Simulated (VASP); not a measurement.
# MgW (P4/mmm) in VASP: single point with PBE

Aim: the single point of MgW with PBE.

Program: VASP 6.6.1. These are calculated values, not measurements. Logs are shortened: lines on timing, memory, paths and dates and some standing lists are left out, and cuts for length are marked.

### Step 1. The cell of the first run

The structure is tetragonal, space group P4/mmm (No. 123). Conventional cell: a = 3.064 Å, b = 3.064 Å, c = 4.391 Å, α = 90.00°, β = 90.00°, γ = 90.00°. Mg (site symmetry 4/mmm) has 4 Mg at 3.06 Å and 8 W at 3.08 Å as nearest neighbours. W (site symmetry 4/mmm) has 4 W at 3.06 Å and 8 Mg at 3.08 Å as nearest neighbours.

The cell comes from a database or a generator and needn't be the stable form of this composition.

### Step 2. Single point, PBE (Hf replaced by W, lengths x 0.975, strained and moved within the space group)

File INCAR:

```
SYSTEM = MgW
  ALGO = Normal
  EDIFF = 1E-7
  ENCUT = 520
  GGA = PE
  ISIF = 2
  ISMEAR = 0
  LASPH = .TRUE.
  LCHARG = .TRUE.
  LELF = .TRUE.
  LREAL = .FALSE.
  LVHAR = .TRUE.
  LWAVE = .FALSE.
  NBANDS = 15
  NELM = 100
  PREC = Accurate
  SIGMA = 0.1
```

File KPOINTS:

```
k-points
0
G
  14 14 10
  0 0 0
```

File POSCAR:

```
MgW
1.0
    3.0637281503      0.0000000000      0.0000000000
    0.0000000000      3.0637281503      0.0000000000
    0.0000000000      0.0000000000      4.3911560266
Mg W
1 1
Direct
    0.5000000000      0.5000000000      0.5000000000
    0.0000000000      0.0000000000      0.0000000000
```

Potentials or basis: VASP PAW PBE potentials, release 64 (Mg, W_sv).

The run is started by

```
> cat potpaw_PBE.64/Mg/POTCAR potpaw_PBE.64/W_sv/POTCAR > POTCAR
> mpirun -np 1 vasp_std > vasp.out
```

OUTCAR:

```text
SYSTEM = MgW
   EDIFF = 1E-7
   ENCUT = 520
   GGA = PE
   ISIF = 2
   ISMEAR = 0
   LASPH = .TRUE.
   LREAL = .FALSE.
   NELM = 100
   PREC = Accurate

 ion  position               nearest neighbor table
   1  0.500  0.500  0.500-   2 3.08   2 3.08   2 3.08   2 3.08   2 3.08   2 3.08   2 3.08   2 3.08

   2  0.000  0.000  0.000-   1 3.08   1 3.08   1 3.08   1 3.08   1 3.08   1 3.08   1 3.08   1 3.08

  LATTYP: Found a simple tetragonal cell.
 ALAT       =     3.0637281503
 C/A-ratio  =     1.4332720826

  Lattice vectors:

 A1 = (   3.0637281503,   0.0000000000,   0.0000000000)
 A2 = (   0.0000000000,   3.0637281503,   0.0000000000)
 A3 = (   0.0000000000,   0.0000000000,   4.3911560266)

Analysis of symmetry for initial positions (statically):
=====================================================================
 Subroutine PRICEL returns:
 Original cell was already a primitive cell.

 Routine SETGRP: Setting up the symmetry group for a
 simple tetragonal supercell.

 Subroutine GETGRP returns: Found 16 space group operations
 (whereof 16 operations were pure point group operations)
 out of a pool of 16 trial point group operations.

The static configuration has the point symmetry D_4h.

Analysis of symmetry for dynamics (positions and initial velocities):
=====================================================================
 Subroutine PRICEL returns:
 Original cell was already a primitive cell.

 Routine SETGRP: Setting up the symmetry group for a
 simple tetragonal supercell.

 Subroutine GETGRP returns: Found 16 space group operations
 (whereof 16 operations were pure point group operations)
 out of a pool of 16 trial point group operations.

The dynamic configuration has the point symmetry D_4h.

 Subroutine INISYM returns: Found 16 space group operations
 (whereof 16 operations are pure point group operations),
 and found     1 'primitive' translations

----------------------------------------------------------------------------------------

                                     Primitive cell

  volume of cell :      41.2173

  direct lattice vectors                    reciprocal lattice vectors
     3.063728150  0.000000000  0.000000000     0.326399717  0.000000000  0.000000000
     0.000000000  3.063728150  0.000000000     0.000000000  0.326399717  0.000000000
     0.000000000  0.000000000  4.391156027     0.000000000  0.000000000  0.227730464

  length of vectors
     3.063728150  3.063728150  4.391156027     0.326399717  0.326399717  0.227730464

  position of ions in fractional coordinates (direct lattice)
     0.500000000  0.500000000  0.500000000
     0.000000000  0.000000000  0.000000000

  ion indices of the primitive-cell ions
   primitive index   ion index
                 1           1
                 2           2

----------------------------------------------------------------------------------------

 KPOINTS: k-points

Automatic generation of k-mesh.
 Grid dimensions read from file:
 generate k-points for:   14   14   10

 Generating k-lattice:

  Cartesian coordinates                     Fractional coordinates (reciprocal lattice)
     0.023314265  0.000000000  0.000000000     0.071428571  0.000000000  0.000000000
     0.000000000  0.023314265  0.000000000     0.000000000  0.071428571  0.000000000
     0.000000000  0.000000000  0.022773046     0.000000000  0.000000000  0.100000000

  Length of vectors
     0.023314265  0.023314265  0.022773046

  Shift w.r.t. Gamma in fractional coordinates (k-lattice)
     0.000000000  0.000000000  0.000000000

 Subroutine IBZKPT returns following result:
 ===========================================

 Found    216 irreducible k-points:

 Following reciprocal coordinates:
            Coordinates               Weight
  0.000000  0.000000  0.000000      1.000000
  0.071429  0.000000  0.000000      4.000000
  0.142857  0.000000  0.000000      4.000000
  0.214286  0.000000  0.000000      4.000000
  0.285714  0.000000  0.000000      4.000000
  0.357143  0.000000  0.000000      4.000000
[... 16 lines left out ...]
  0.285714  0.214286  0.000000      8.000000
  0.357143  0.214286  0.000000      8.000000
 [... further k-points ...]
   k-points           NKPTS =    216   k-points in BZ     NKDIM =    216   number of bands    NBANDS=     15
   number of dos      NEDOS =    301   number of ions     NIONS =      2
   total plane-waves  NPLWV =  20736
   dimension x,y,z NGX =    24 NGY =   24 NGZ =   36
   dimension x,y,z NGXF=    48 NGYF=   48 NGZF=   72
   ions per type =               1   1
   NGX,Y,Z   is equivalent  to a cutoff of  13.02, 13.02, 13.63 a.u.
   NGXF,Y,Z  is equivalent  to a cutoff of  26.05, 26.05, 27.26 a.u.
 SYSTEM =  MgW
   PREC   = accura    normal or accurate (medium, high low for compatibility)
   ISTART =      0    job   : 0-new  1-cont  2-samecut
   ICHARG =      2    charge: 1-file 2-atom 10-const
   ISPIN  =      1    spin polarized calculation?
   LNONCOLLINEAR =      F non collinear calculations
   LSORBIT =      F    spin-orbit coupling
   LASPH  =      T    aspherical Exc in radial PAW
   ENCUT  =  520.0 eV  38.22 Ry    6.18 a.u.   5.70  5.70  8.16*2*pi/ulx,y,z
   NELM   =    100;   NELMIN=  2; NELMDL= -5     # of ELM steps
   EDIFF  = 0.1E-06   stopping-criterion for ELM
   LREAL  =      F    real-space projection
   EDIFFG = 0.1E-05   stopping-criterion for IOM
   NSW    =      0    number of steps for IOM
   IBRION =     -1    ionic relax: 0-MD 1-quasi-New 2-CG
   NFREE  =      0    steps in history (QN), initial steepest desc. (CG)
   ISIF   =      2    stress and relaxation
   ISYM   =      2    0-nonsym 1-usesym 2-fastsym
   POTIM  = 0.5000    time-step for ionic-motion
   TEBEG  =    0.0;   TEEND  =   0.0 temperature during run
   PSTRESS=    0.0 pullay stress
   NELECT =      16.0000    total number of electrons
   NUPDOWN=      -1.0000    fix difference up-down
   EMIN   =  10.00;   EMAX   =-10.00  energy-range for DOS
   EFERMI =   0.00;   METHOD = LEGACY
   ISMEAR =     0;   SIGMA  =   0.10  broadening in eV -4-tet -1-fermi 0-gaus
   EFERMI_NEDOS =   21; number of points for ismear=-14 and -15
   IALGO  =     38    algorithm
   IMIX   =      4    mixing-type and parameters
     AMIX     =   0.40;   BMIX     =  1.00
     AMIX_MAG =   1.60;   BMIX_MAG =  1.00
  volume/ion in A,a.u.               =      20.61       139.07
  Fermi-wavevector in a.u.,A,eV,Ry     =   1.194231  2.256770 19.404465  1.426188
  Thomas-Fermi vector in A             =   2.330226
   LORBIT       =      0    0 simple, 1 ext, 2 COOP (PROOUT), +10 PAW based schemes
   GGA     = PE    functional components
   LHFCALC =     F    Hartree Fock is set to
   AEXX    =    0.0000 exact exchange contribution
   IVDW    =     0    specifies the selected vdW correction
   LEPSILON=     F    determine dielectric tensor
   LRPA    =     F    only Hartree local field effects (RPA)
 non-spin polarized calculation
 Gauss-broadening in eV      SIGMA  =   0.10
  energy-cutoff  :      520.00
  volume of cell :       41.22
 maximum number of plane-waves:      1136
 NGX is ok and might be reduce to    24
   NGX = 11   NGY = 11   NGZ = 17

 number of electron      15.9999999 magnetization

 Free energy of the ion-electron system (eV)
  ---------------------------------------------------
  ext. energy  EPLUGINS =         0.00000000
  ---------------------------------------------------
  free energy    TOTEN  =       -12.68932767 eV

  energy without entropy =      -12.68264317  energy(sigma->0) =      -12.68598542

 E-fermi :   5.0752     XC(G=0): -10.5392

 val. band max:        5.0723085813   @ k =   0.2857   0.2857   0.4000
 cond. band min:       5.0810101416   @ k =   0.2857   0.2857   0.5000
 fundamental gap:      0.0087015603
 Fermi energy:         5.0751696903

 k-point     1 :       0.0000    0.0000    0.0000
  band No.  band energies     occupation
      1     -69.1120      2.00000
      2     -33.2376      2.00000
      3     -33.0687      2.00000
      4     -33.0687      2.00000
      5      -2.1998      2.00000
      6       2.4871      2.00000
      7       2.8486      2.00000
      8       6.0944      0.00000
      9       6.4421      0.00000
     10       6.4421      0.00000
     11       7.7143      0.00000
     12      11.4717      0.00000
     13      14.1303      0.00000
     14      14.1303      0.00000
     15      15.2385      0.00000

 k-point     2 :       0.0714    0.0000    0.0000
  band No.  band energies     occupation
      1     -69.1114      2.00000
      2     -33.2362      2.00000
      3     -33.0831      2.00000
      4     -33.0675      2.00000
      5      -2.0991      2.00000
      6       2.5597      2.00000
      7       2.9159      2.00000
      8       5.5480      0.00000
      9       6.4603      0.00000
     10       6.9952      0.00000
     11       7.5847      0.00000
     12      11.4226      0.00000
     13      13.1365      0.00000
     14      14.2838      0.00000
     15      15.8209      0.00000

 k-point     3 :       0.1429    0.0000    0.0000
  band No.  band energies     occupation
      1     -69.1096      2.00000
      2     -33.2323      2.00000
      3     -33.1234      2.00000
      4     -33.0642      2.00000
      5      -1.8044      2.00000
      6       2.7320      2.00000
      7       3.1380      2.00000
      8       4.8937      1.98970
      9       6.5117      0.00000
     10       7.2505      0.00000
     11       7.6781      0.00000
     12      11.0061      0.00000
     13      12.0881      0.00000
     14      14.6954      0.00000
     15      15.9984      0.00000
[... 343 lines left out ...]
 k-point    23 :       0.2857    0.2143    0.0000
  band No.  band energies     occupation
      1     -69.0991      2.00000
      2     -33.2337      2.00000
      3     -33.2093      2.00000
      4     -33.1647      2.00000
      5       0.0905      2.00000
      6       3.7200      2.00000
      7       3.9885      2.00000
      8       4.2141      2.00000
      9       5.2123      0.05244
     10       5.6082      0.00000
     11       9.6098      0.00000
     12      10.8385      0.00000
     13      11.0081      0.00000
     14      13.0855      0.00000
     15      16.3048      0.00000

 k-point    24 :       0.3571    0.2143    0.0000
  band No.  band energies     occupation
      1     -69.0966      2.00000
      2     -33.2898      2.00000
      3     -33.2036      2.00000
      4     -33.1594      2.00000
      5       0.7718      2.00000
      6       3.5461      2.00000
      7       3.7005      2.00000
      8       4.2959      2.00000
      9       5.2426      0.01788
     10       5.7356      0.00000
     11       9.1391      0.00000
     12      11.4233      0.00000
     13      11.5097      0.00000
     14      13.1925      0.00000
     15      15.3542      0.00000

 [... further k-points ...]
[... 5 lines left out ...]
  --------------------------------------------------------------------------------------
  -------------------------------------------------------------------------------------
  Total       -6.1443665     -6.1443665     -1.7343788      0.0000000     -0.0000000      0.0000000
  in kB     -238.8407221   -238.8407221    -67.4178989      0.0000000     -0.0000000      0.0000000
  external PRESSURE =    -181.6997810 kB  Pullay stress =       0.0000000 kB

 VOLUME and BASIS-vectors are now :
 -----------------------------------------------------------------------------
  energy-cutoff  :      520.00
  volume of cell :       41.22
      direct lattice vectors                 reciprocal lattice vectors
     3.063728150  0.000000000  0.000000000     0.326399717  0.000000000  0.000000000
     0.000000000  3.063728150  0.000000000     0.000000000  0.326399717  0.000000000
     0.000000000  0.000000000  4.391156027     0.000000000  0.000000000  0.227730464

 POSITION                                       TOTAL-FORCE (eV/Angst)
 -----------------------------------------------------------------------------------
      1.53186      1.53186      2.19558         0.000000      0.000000      0.000000
      0.00000      0.00000      0.00000         0.000000      0.000000      0.000000
 -----------------------------------------------------------------------------------
    total drift:                               -0.000000      0.000000      0.000000

  FREE ENERGIE OF THE ION-ELECTRON SYSTEM (eV)
  ---------------------------------------------------
  free  energy   TOTEN  =       -12.6893276708 eV

  energy  without entropy=      -12.6826431742  energy(sigma->0) =      -12.68598542
```

Run time: 77 s. Hardware: 1 thread of AMD EPYC 7R43 (Zen 3), shared host; peak memory 0.23 GiB.

What came out:

```yaml
Free_energy: -12.6893 eV
Pressure: -18.2 GPa
Band_gap_on_the_k_mesh: none (metal or under the smearing width)
```

Stress tensor (GPa, compression positive):
```
-23.88   0.00   0.00
  0.00 -23.88   0.00
  0.00   0.00  -6.74
```

Levels at points of the mesh, in eV from the Fermi level:
```
           k point  band 4  band 5  band 6  band 7  band 8  band 9  band 10  band 11  band 12  band 13
(0.00, 0.00, 0.00)  -38.14   -7.27   -2.59   -2.23    1.02    1.37     1.37     2.64     6.40     9.06
(0.50, 0.00, 0.00)  -38.12   -4.03   -2.22   -1.96   -1.43    0.70     1.76     4.49     5.04     5.70
(0.50, 0.50, 0.00)  -38.26   -3.22   -1.07   -1.07   -1.01    1.20     1.20     4.07     6.30     7.39
(0.00, 0.00, 0.50)  -38.14   -5.70   -4.45   -2.14   -0.24    1.12     1.12     2.65     8.48     9.23
(0.50, 0.00, 0.50)  -38.12   -3.45   -2.88   -0.81   -0.31    0.34     0.72     1.54     4.98     5.13
(0.50, 0.50, 0.50)  -38.26   -2.98   -1.98   -1.98    1.02    3.30     3.68     3.68     4.08     4.48
```

Caveat: so large a pressure means that the cell lies far from this level's equilibrium, or that cutoff or potentials fall short. The run has no spin-orbit coupling, so splittings on W are missing.
